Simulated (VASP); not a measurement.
# Ba2IBrF2 (P4mm) in VASP: further runs, part 2 of 2

VASP 6.6.1. The steps go on from the part before.

## 3. Single point, PBEsol+D3(BJ)

This run uses another cell than the first one, of 25.34 Å³/atom.

Contents of INCAR:

```
PREC = Accurate
ENCUT = 600
EDIFF = 1E-6
ISMEAR = 0
SIGMA = 0.02
LREAL = False
LASPH = True
NELM = 120
ALGO = Normal
ISIF = 2
LWAVE = False
LCHARG = False
GGA = PS
IVDW = 12
NBANDS = 33
GGA_COMPAT = False
```

Contents of KPOINTS:

```
regular mesh
0
Gamma
  4 4 2
```

Contents of POSCAR:

```
Ba2IBrF2
1.0
    4.4604332057      0.0000000000      0.0000000000
    0.0000000000      4.4604332057      0.0000000000
    0.0000000000      0.0000000000      7.6425022488
Ba I Br F
2 1 1 2
Direct
    0.5000000000      0.5000000000      0.8251949868
    0.0000000000      0.0000000000      0.1876739166
    0.0000000000      0.0000000000      0.6387969529
    0.5000000000      0.5000000000      0.3415598937
    0.5000000000      0.0000000000      0.0033871250
    0.0000000000      0.5000000000      0.0033871250
```

Potentials or basis: VASP PAW PBE potentials, release 64 (Ba_sv, I, Br, F).

Started as:

```console
cat potpaw_PBE.64/Ba_sv/POTCAR potpaw_PBE.64/I/POTCAR potpaw_PBE.64/Br/POTCAR potpaw_PBE.64/F/POTCAR > POTCAR
mpirun -np 1 vasp_std > vasp.out
```

OUTCAR:

```text
PREC = Accurate
   ENCUT = 600
   EDIFF = 1E-6
   ISMEAR = 0
   LREAL = False
   LASPH = True
   NELM = 120
   ISIF = 2
   GGA = PS
   IVDW = 12
 IVDW          = 12

 ion  position               nearest neighbor table
   1  0.500  0.500  0.825-   5 2.61   6 2.61   5 2.61   6 2.61   3 3.46   3 3.46   3 3.46   3 3.46
                             4 3.70   2 4.20   2 4.20   2 4.20   2 4.20
   2  0.000  0.000  0.188-   5 2.64   6 2.64   6 2.64   5 2.64   4 3.37   4 3.37   4 3.37   4 3.37
                             3 3.45   1 4.20   1 4.20   1 4.20   1 4.20
   3  0.000  0.000  0.639-   2 3.45   1 3.46   1 3.46   1 3.46   1 3.46
   4  0.500  0.500  0.342-   2 3.37   2 3.37   2 3.37   2 3.37   1 3.70
   5  0.500  0.000  0.003-   1 2.61   1 2.61   2 2.64   2 2.64
   6  0.000  0.500  0.003-   1 2.61   1 2.61   2 2.64   2 2.64

  LATTYP: Found a simple tetragonal cell.
 ALAT       =     4.4604332057
 C/A-ratio  =     1.7133991019

  Lattice vectors:

 A1 = (   4.4604332057,   0.0000000000,   0.0000000000)
 A2 = (   0.0000000000,   4.4604332057,   0.0000000000)
 A3 = (   0.0000000000,   0.0000000000,   7.6425022488)

Analysis of symmetry for initial positions (statically):
[... 175 lines left out ...]

 k-point     1 :       0.0000    0.0000    0.0000
  band No.  band energies     occupation
      1     -24.0838      2.00000
      2     -23.8588      2.00000
      3     -20.0651      2.00000
      4     -20.0344      2.00000
      5     -11.5694      2.00000
      6      -9.7971      2.00000
[... 421 lines left out ...]
     32       9.8107      0.00000
     33       9.8107      0.00000

------------------------ aborting loop because EDIFF is reached ----------------------------------------

 Edisp (eV)   -1.49351

 E8    (eV) :    -1.0646

  FORCE on cell =-STRESS in cart. coord.  units (eV):
  Direction    XX          YY          ZZ          XY          YZ          ZX
  --------------------------------------------------------------------------------------
  -------------------------------------------------------------------------------------
  Total       0.86903     0.86903     0.65732     0.00000     0.00000    -0.00000
  in kB       9.15700     9.15700     6.92626     0.00000     0.00000    -0.00000
  external pressure =        8.41 kB  Pullay stress =        0.00 kB

 VOLUME and BASIS-vectors are now :
 -----------------------------------------------------------------------------
  energy-cutoff  :      600.00
  volume of cell :      152.05
      direct lattice vectors                 reciprocal lattice vectors
     4.460433206  0.000000000  0.000000000     0.224193470  0.000000000  0.000000000
     0.000000000  4.460433206  0.000000000     0.000000000  0.224193470  0.000000000
     0.000000000  0.000000000  7.642502249     0.000000000  0.000000000  0.130847197

 POSITION                                       TOTAL-FORCE (eV/Angst)
 -----------------------------------------------------------------------------------
      2.23022      2.23022      6.30655         0.000000     -0.000000     -0.139274
      0.00000      0.00000      1.43430        -0.000000     -0.000000      0.111758
      0.00000      0.00000      4.88201        -0.000000     -0.000000     -0.022342
      2.23022      2.23022      2.61037         0.000000     -0.000000      0.029415
      2.23022      0.00000      0.02589         0.000000     -0.000000      0.010222
      0.00000      2.23022      0.02589        -0.000000      0.000000      0.010222
 -----------------------------------------------------------------------------------
    total drift:                                0.000000     -0.000000      0.000750

  FREE ENERGIE OF THE ION-ELECTRON SYSTEM (eV)
  ---------------------------------------------------
  free  energy   TOTEN  =       -31.1485392395 eV

  energy  without entropy=      -31.1485392395  energy(sigma->0) =      -31.14853924
```

OSZICAR:

```text
N       E                     dE             d eps       ncg     rms          rms(c)
DAV:   1     0.360603792049E+03    0.36060E+03   -0.24224E+04   792   0.145E+03
DAV:   2    -0.359263879288E+01   -0.36420E+03   -0.34670E+03  1046   0.281E+02
DAV:   3    -0.305867764678E+02   -0.26994E+02   -0.26801E+02   973   0.817E+01
DAV:   4    -0.315613055748E+02   -0.97453E+00   -0.97258E+00  1248   0.127E+01
DAV:   5    -0.315694850017E+02   -0.81794E-02   -0.81747E-02   967   0.133E+00    0.965E+00
DAV:   6    -0.297240179559E+02    0.18455E+01   -0.68344E+00   988   0.170E+01    0.535E+00
DAV:   7    -0.296906419912E+02    0.33376E-01   -0.75458E-01  1064   0.444E+00    0.287E+00
DAV:   8    -0.296568835231E+02    0.33758E-01   -0.12864E-01   948   0.222E+00    0.589E-01
DAV:   9    -0.296539986969E+02    0.28848E-02   -0.31753E-02  1072   0.104E+00    0.201E-01
DAV:  10    -0.296548370267E+02   -0.83833E-03   -0.38037E-03   935   0.329E-01    0.125E-01
DAV:  11    -0.296549959148E+02   -0.15889E-03   -0.37721E-04  1080   0.101E-01    0.371E-02
DAV:  12    -0.296550224985E+02   -0.26584E-04   -0.15614E-04   976   0.721E-02    0.218E-02
DAV:  13    -0.296550245476E+02   -0.20492E-05   -0.25138E-05  1000   0.283E-02    0.761E-03
DAV:  14    -0.296550247244E+02   -0.17677E-06   -0.21542E-06   751   0.684E-03
   1 F= -.31148539E+02 E0= -.31148539E+02  d E =-.782833E-13
```

stdout:

```text
POSCAR found type information on POSCAR BaI BrF
 POSCAR found :  4 types and       6 ions
 scaLAPACK will be used
 -----------------------------------------------------------------------------
|                                                                             |
|                                                                             |
|     You enforced a specific xc type in the INCAR file but a different       |
|     I HOPE YOU KNOW WHAT YOU ARE DOING!                                     |
|                                                                             |
 -----------------------------------------------------------------------------

 LDA part: xc-table for (Slater+PW92), standard interpolation
 POSCAR, INCAR and KPOINTS ok, starting setup
 FFT: planning ... GRIDC
 FFT: planning ... GRID_SOFT
 FFT: planning ... GRID
 WAVECAR not read
 entering main loop
```

Run time: 64 s. Hardware: 1 thread of Intel Xeon Platinum 8488C (Sapphire Rapids), shared host; peak memory 0.33 GiB.

Results:

```
Free energy                : -31.1485 eV
Pressure                   : 0.8 GPa
Largest force              : 0.139 eV/Å
Band gap on the k mesh     : 4.04 eV
Dispersion energy per atom : -0.249 eV
```

Forces on the atoms (eV/Å):
```
Ba   0.000  0.000 -0.139
Ba   0.000  0.000  0.112
I    0.000  0.000 -0.022
Br   0.000  0.000  0.029
F    0.000  0.000  0.010
F    0.000  0.000  0.010
```

Stress tensor (GPa, compression positive):
```
0.92 0.00 0.00
0.00 0.92 0.00
0.00 0.00 0.69
```

Caveat: the PAW data sets were made with another functional, which shifts forces and pressure a little; spin-orbit coupling is left out, which moves the levels of the heavy elements.
